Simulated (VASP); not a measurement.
# Na8Cd4Cl15 (a cell with a defect) in VASP: single point with r2SCAN

Aim: the single point of Na8Cd4Cl15 (a cell with a defect) with r2SCAN.

Program: VASP 6.6.1. These are calculated values, not measurements. Logs are shortened: lines on timing, memory, paths and dates and some standing lists are left out, and cuts for length are marked.

**1. The cell of the first run**

The cell holds a defect, 27 atoms: a = 6.983 Å, b = 11.869 Å, c = 7.833 Å, α = 90.00°, β = 90.00°, γ = 90.00°.

**2. Single point, r2SCAN**

The input, POSCAR:

```
Na8Cd4Cl15
1.0
    6.9828177261      0.0000000000      0.0000000000
    0.0000000000     11.8686203615      0.0000000000
    0.0000000000      0.0000000000      7.8329796640
Na Cd Cl
8 4 15
Direct
    0.0598123004      0.7100701297      0.2510737173
    0.9519974425      0.3154203169      0.2415994829
    0.4067102076      0.1718016407      0.2428504183
    0.5494414581      0.8162796646      0.2505502701
    0.0604985583      0.7099905521      0.7521981707
    0.9600339801      0.3296151404      0.7600843284
    0.4165438859      0.1841586033      0.7607358092
    0.5559137888      0.8234649492      0.7504984051
    0.5272652269      0.4925496510      0.0026741682
   -0.0276577754      0.0047489034      0.0019199744
    0.5151713489      0.5174568797      0.4986696233
   -0.0148947291      0.0028082742      0.5042408702
    0.7747794628      0.5398473676      0.2654061544
    0.3316139524      0.4060402466      0.2691264352
    0.1434948985      0.1921454663     -0.0027940951
    0.8257721340      0.8093980992      0.0053595753
    0.6764900661      0.3028811798     -0.0086497715
    0.3507787152      0.6739360769      0.0043237634
    0.2190561355      0.9415748799      0.2485464961
    0.7573306241      0.0790220567      0.2594292470
    0.7682051185      0.5480479948      0.7364622178
    0.3238456714      0.4161216309      0.7339666193
    0.1341074183      0.1969460377      0.5075858626
    0.8281538952      0.8117178731      0.4966778593
    0.3387860699      0.6982477314      0.5003265770
    0.2100768468      0.9331316134      0.7569363319
    0.7390147728      0.0607136273      0.7477498290
```

The input, INCAR.step1:

```
SYSTEM = Na8Cd4Cl15
PREC = Accurate ; ENCUT = 520
ISMEAR = -1 ; SIGMA = 0.01
LREAL = Auto ; LASPH = .True.
NELM = 80 ; NBANDS = 124
NELECT = 208.0 ; GGA = PE
ALGO = Normal ; EDIFF = 1E-4
LWAVE = .True. ; LCHARG = .False.
```

The input, INCAR.step2:

```
SYSTEM = Na8Cd4Cl15
PREC = Accurate ; ENCUT = 520
EDIFF = 1E-6 ; ISMEAR = -1
SIGMA = 0.01 ; LREAL = Auto
LASPH = .True. ; NELM = 80
ALGO = Normal ; ISIF = 2
LWAVE = .False. ; LCHARG = .False.
METAGGA = R2SCAN ; LMIXTAU = .True.
NBANDS = 124 ; NELECT = 208.0
ISTART = 1
```

The input, KPOINTS:

```
Automatic mesh
0
Gamma
  1 1 1
  0 0 0
```

Potentials or basis: VASP PAW PBE potentials, release 64 (Na_pv, Cd, Cl).

Run with:

```
$ cat potpaw_PBE.64/Na_pv/POTCAR potpaw_PBE.64/Cd/POTCAR potpaw_PBE.64/Cl/POTCAR > POTCAR
$ cp INCAR.step1 INCAR
$ mpirun -np 1 vasp_gam > vasp.out
$ cp INCAR.step2 INCAR
$ mpirun -np 1 vasp_gam > vasp.out
```

OUTCAR:

```text
SYSTEM = Na8Cd4Cl15
   PREC = Accurate
   ENCUT = 520
   EDIFF = 1E-6
   ISMEAR = -1
   LREAL = Auto
   LASPH = .True.
   NELM = 80
   ISIF = 2
   METAGGA = R2SCAN
   NELECT = 208.0
   ISTART = 1

 ion  position               nearest neighbor table
   1  0.060  0.710  0.251-
   2  0.952  0.315  0.242-
   3  0.407  0.172  0.243-  15 2.67  20 2.69
   4  0.549  0.816  0.251-  16 2.72
   5  0.060  0.710  0.752-
   6  0.960  0.330  0.760-  17 2.70
   7  0.417  0.184  0.761-  15 2.66  27 2.69
   8  0.556  0.823  0.750-
   9  0.527  0.493  0.003-  18 2.48  17 2.48  22 2.70  14 2.70  13 2.75  21 2.76
  10  0.972  0.005  0.002-  15 2.53  16 2.53  27 2.66  20 2.66  26 2.68  19 2.69
  11  0.515  0.517  0.499-  25 2.47  14 2.57  22 2.57  13 2.59  21 2.59
  12  0.985  0.003  0.504-  24 2.52  23 2.53  20 2.65  27 2.66  26 2.66  19 2.68
  13  0.775  0.540  0.265-  11 2.59   9 2.75
  14  0.332  0.406  0.269-  11 2.57   9 2.70
  15  0.143  0.192  0.997-  10 2.53   7 2.66   3 2.67
  16  0.826  0.809  0.005-  10 2.53   4 2.72
  17  0.676  0.303  0.991-   9 2.48   6 2.70
  18  0.351  0.674  0.004-   9 2.48
  19  0.219  0.942  0.249-  12 2.68  10 2.69
  20  0.757  0.079  0.259-  12 2.65  10 2.66   3 2.69
  21  0.768  0.548  0.736-  11 2.59   9 2.76
  22  0.324  0.416  0.734-  11 2.57   9 2.70
  23  0.134  0.197  0.508-  12 2.53
  24  0.828  0.812  0.497-  12 2.52
  25  0.339  0.698  0.500-  11 2.47
  26  0.210  0.933  0.757-  12 2.66  10 2.68
  27  0.739  0.061  0.748-  10 2.66  12 2.66   7 2.69

  LATTYP: Found a simple orthorhombic cell.
 ALAT       =     6.9828177261
 B/A-ratio  =     1.1217505556
 C/A-ratio  =     1.6996892697

  Lattice vectors:

 A1 = (  -6.9828177261,   0.0000000000,   0.0000000000)
 A2 = (   0.0000000000,   0.0000000000,   7.8329796640)
 A3 = (   0.0000000000,  11.8686203615,   0.0000000000)

Analysis of symmetry for initial positions (statically):
=====================================================================
 Subroutine PRICEL returns:
 Original cell was already a primitive cell.

 Routine SETGRP: Setting up the symmetry group for a
 simple orthorhombic supercell.

 Subroutine GETGRP returns: Found  1 space group operations
 (whereof  1 operations were pure point group operations)
 out of a pool of  8 trial point group operations.

The static configuration has the point symmetry C_1 .

Analysis of symmetry for dynamics (positions and initial velocities):
[... 140 lines left out ...]
   NSW    =      0    number of steps for IOM
   IBRION =     -1    ionic relax: 0-MD 1-quasi-New 2-CG
   NFREE  =      0    steps in history (QN), initial steepest desc. (CG)
   ISIF   =      2    stress and relaxation
   ISYM   =      2    0-nonsym 1-usesym 2-fastsym
   POTIM  = 0.5000    time-step for ionic-motion
   TEBEG  =    0.0;   TEEND  =   0.0 temperature during run
   PSTRESS=    0.0 pullay stress
   NELECT =     208.0000    total number of electrons
   NUPDOWN=      -1.0000    fix difference up-down
   EMIN   =  10.00;   EMAX   =-10.00  energy-range for DOS
   EFERMI =   0.00;   METHOD = LEGACY
   ISMEAR =    -1;   SIGMA  =   0.01  broadening in eV -4-tet -1-fermi 0-gaus
   EFERMI_NEDOS =   21; number of points for ismear=-14 and -15
   IALGO  =     38    algorithm
   IMIX   =      4    mixing-type and parameters
     AMIX     =   0.40;   BMIX     =  1.00
     AMIX_MAG =   1.60;   BMIX_MAG =  1.00
  volume/ion in A,a.u.               =      24.04       162.25
  Fermi-wavevector in a.u.,A,eV,Ry     =   1.120237  2.116941 17.074376  1.254931
  Thomas-Fermi vector in A             =   2.256882
   LORBIT       =      0    0 simple, 1 ext, 2 COOP (PROOUT), +10 PAW based schemes
   METAGGA = R2SCAN    functional components
   LHFCALC =     F    Hartree Fock is set to
   AEXX    =    0.0000 exact exchange contribution
   IVDW    =     0    specifies the selected vdW correction
   LEPSILON=     F    determine dielectric tensor
   LRPA    =     F    only Hartree local field effects (RPA)
 non-spin polarized calculation
  energy-cutoff  :      520.00
  volume of cell :      649.17
 maximum number of plane-waves:      8749
 NGX is ok and might be reduce to    50
   NGX = 25   NGY = 45   NGZ = 29

 number of electron     208.0000028 magnetization

 Free energy of the ion-electron system (eV)
  ---------------------------------------------------
  ext. energy  EPLUGINS =         0.00000000
  ---------------------------------------------------
  free energy    TOTEN  =      -246.99580716 eV

  energy without entropy =     -246.99580716  energy(sigma->0) =     -246.99580716

 E-fermi :  -0.2411     XC(G=0):  -8.7014

 val. band max:       -0.5801544466   @ k =   0.0000   0.0000   0.0000
 cond. band min:       3.5167596308   @ k =   0.0000   0.0000   0.0000
 fundamental gap:      4.0969140774
 Fermi energy:        -0.2411247887

 k-point     1 :       0.0000    0.0000    0.0000
  band No.  band energies     occupation
      1     -22.9552      2.00000
      2     -22.9449      2.00000
      3     -22.9153      2.00000
      4     -22.9108      2.00000
      5     -22.9086      2.00000
      6     -22.8986      2.00000
[... 108 lines left out ...]
    115       7.3114      0.00000
    116       7.3961      0.00000
 [bands above 116 left out]

------------------------ aborting loop because EDIFF is reached ----------------------------------------

  FORCE on cell =-STRESS in cart. coord.  units (eV):
  Direction    XX          YY          ZZ          XY          YZ          ZX
  --------------------------------------------------------------------------------------
  -------------------------------------------------------------------------------------
  Total       -2.9277180      0.0151024      4.4845231     -0.1480516     -0.1326216     -0.1081821
  in kB       -7.2257326      0.0372733     11.0679936     -0.3653976     -0.3273158     -0.2669980
  external PRESSURE =       1.2931781 kB  Pullay stress =       0.0000000 kB

 VOLUME and BASIS-vectors are now :
 -----------------------------------------------------------------------------
  energy-cutoff  :      520.00
  volume of cell :      649.17
      direct lattice vectors                 reciprocal lattice vectors
     6.982817726  0.000000000  0.000000000     0.143208664  0.000000000  0.000000000
     0.000000000 11.868620361  0.000000000     0.000000000  0.084255791  0.000000000
     0.000000000  0.000000000  7.832979664     0.000000000  0.000000000  0.127665338

 POSITION                                       TOTAL-FORCE (eV/Angst)
 -----------------------------------------------------------------------------------
      0.41766      8.42755      1.96666         0.007623      0.011996     -0.013292
      6.64762      3.74360      1.89244         0.026698      0.003365     -0.024215
      2.83998      2.03905      1.90224         0.009242      0.023494     -0.024536
      3.83665      9.68811      1.96256        -0.021624     -0.014825     -0.008456
      0.42245      8.42661      5.89195         0.006783      0.026693     -0.007946
      6.70374      3.91208      5.95373         0.029128     -0.015270      0.007945
[... 19 lines left out ...]
      1.46693     11.07498      5.92907         0.164633     -0.044033      0.013912
      5.16041      0.72059      5.85711        -0.175597      0.041658     -0.022038
 -----------------------------------------------------------------------------------
    total drift:                                0.033740      0.016181     -0.100504

  FREE ENERGIE OF THE ION-ELECTRON SYSTEM (eV)
  ---------------------------------------------------
  free  energy   TOTEN  =      -246.9958071589 eV

  energy  without entropy=     -246.9958071589  energy(sigma->0) =     -246.99580716
```

OUTCAR.step1:

```text
SYSTEM = Na8Cd4Cl15
   PREC = Accurate
   ENCUT = 520
   ISMEAR = -1
   LREAL = Auto
   LASPH = .True.
   NELM = 80
[... 397 lines left out ...]
      6.70374      3.91208      5.95373        -0.002520      0.018446     -0.016362
[... 19 lines left out ...]
      1.46693     11.07498      5.92907         0.226821     -0.067895      0.013136
      5.16041      0.72059      5.85711        -0.242088      0.075462     -0.030043
 -----------------------------------------------------------------------------------
    total drift:                                0.000085     -0.001119     -0.002526

  FREE ENERGIE OF THE ION-ELECTRON SYSTEM (eV)
  ---------------------------------------------------
  free  energy   TOTEN  =       -81.2703038838 eV

  energy  without entropy=      -81.2703038838  energy(sigma->0) =      -81.27030388
```

It took 7.4 min on 1 thread of Intel Xeon Platinum 8259CL at 2.50GHz (Skylake/Cascade Lake), shared host; peak memory 0.65 GiB.

What came out:

```
Free energy   : -246.9958 eV
Largest force : 0.228 eV/Å
```

Forces in eV/Å, atoms in the order of the input:
```
Na   0.008  0.012 -0.013
Na   0.027  0.003 -0.024
Na   0.009  0.023 -0.025
Na  -0.022 -0.015 -0.008
Na   0.007  0.027 -0.008
Na   0.029 -0.015  0.008
Na  -0.011  0.006  0.001
Na  -0.023 -0.048  0.002
Cd   0.016  0.013 -0.002
Cd  -0.016  0.008  0.007
Cd   0.046 -0.069  0.010
Cd   0.011 -0.002  0.005
Cl   0.190  0.025 -0.036
Cl  -0.147 -0.055 -0.025
Cl   0.099  0.145 -0.010
Cl  -0.064 -0.158  0.009
Cl   0.060 -0.173 -0.012
Cl  -0.121  0.192  0.014
Cl   0.169 -0.040 -0.003
Cl  -0.175  0.045  0.032
Cl   0.180  0.032  0.052
Cl  -0.155 -0.045  0.030
Cl   0.064  0.123  0.014
Cl  -0.077 -0.173 -0.007
Cl  -0.093  0.141 -0.003
Cl   0.165 -0.044  0.014
Cl  -0.176  0.042 -0.022
```

Caveat: the k points lie up to 0.90 Å⁻¹ apart; the cell carries a net charge on a neutralising background, which shifts energy and pressure; the cell is charged against a uniform background, so pressure and absolute levels hang on convention; the PAW data sets were made with another functional, which shifts forces and pressure a little.
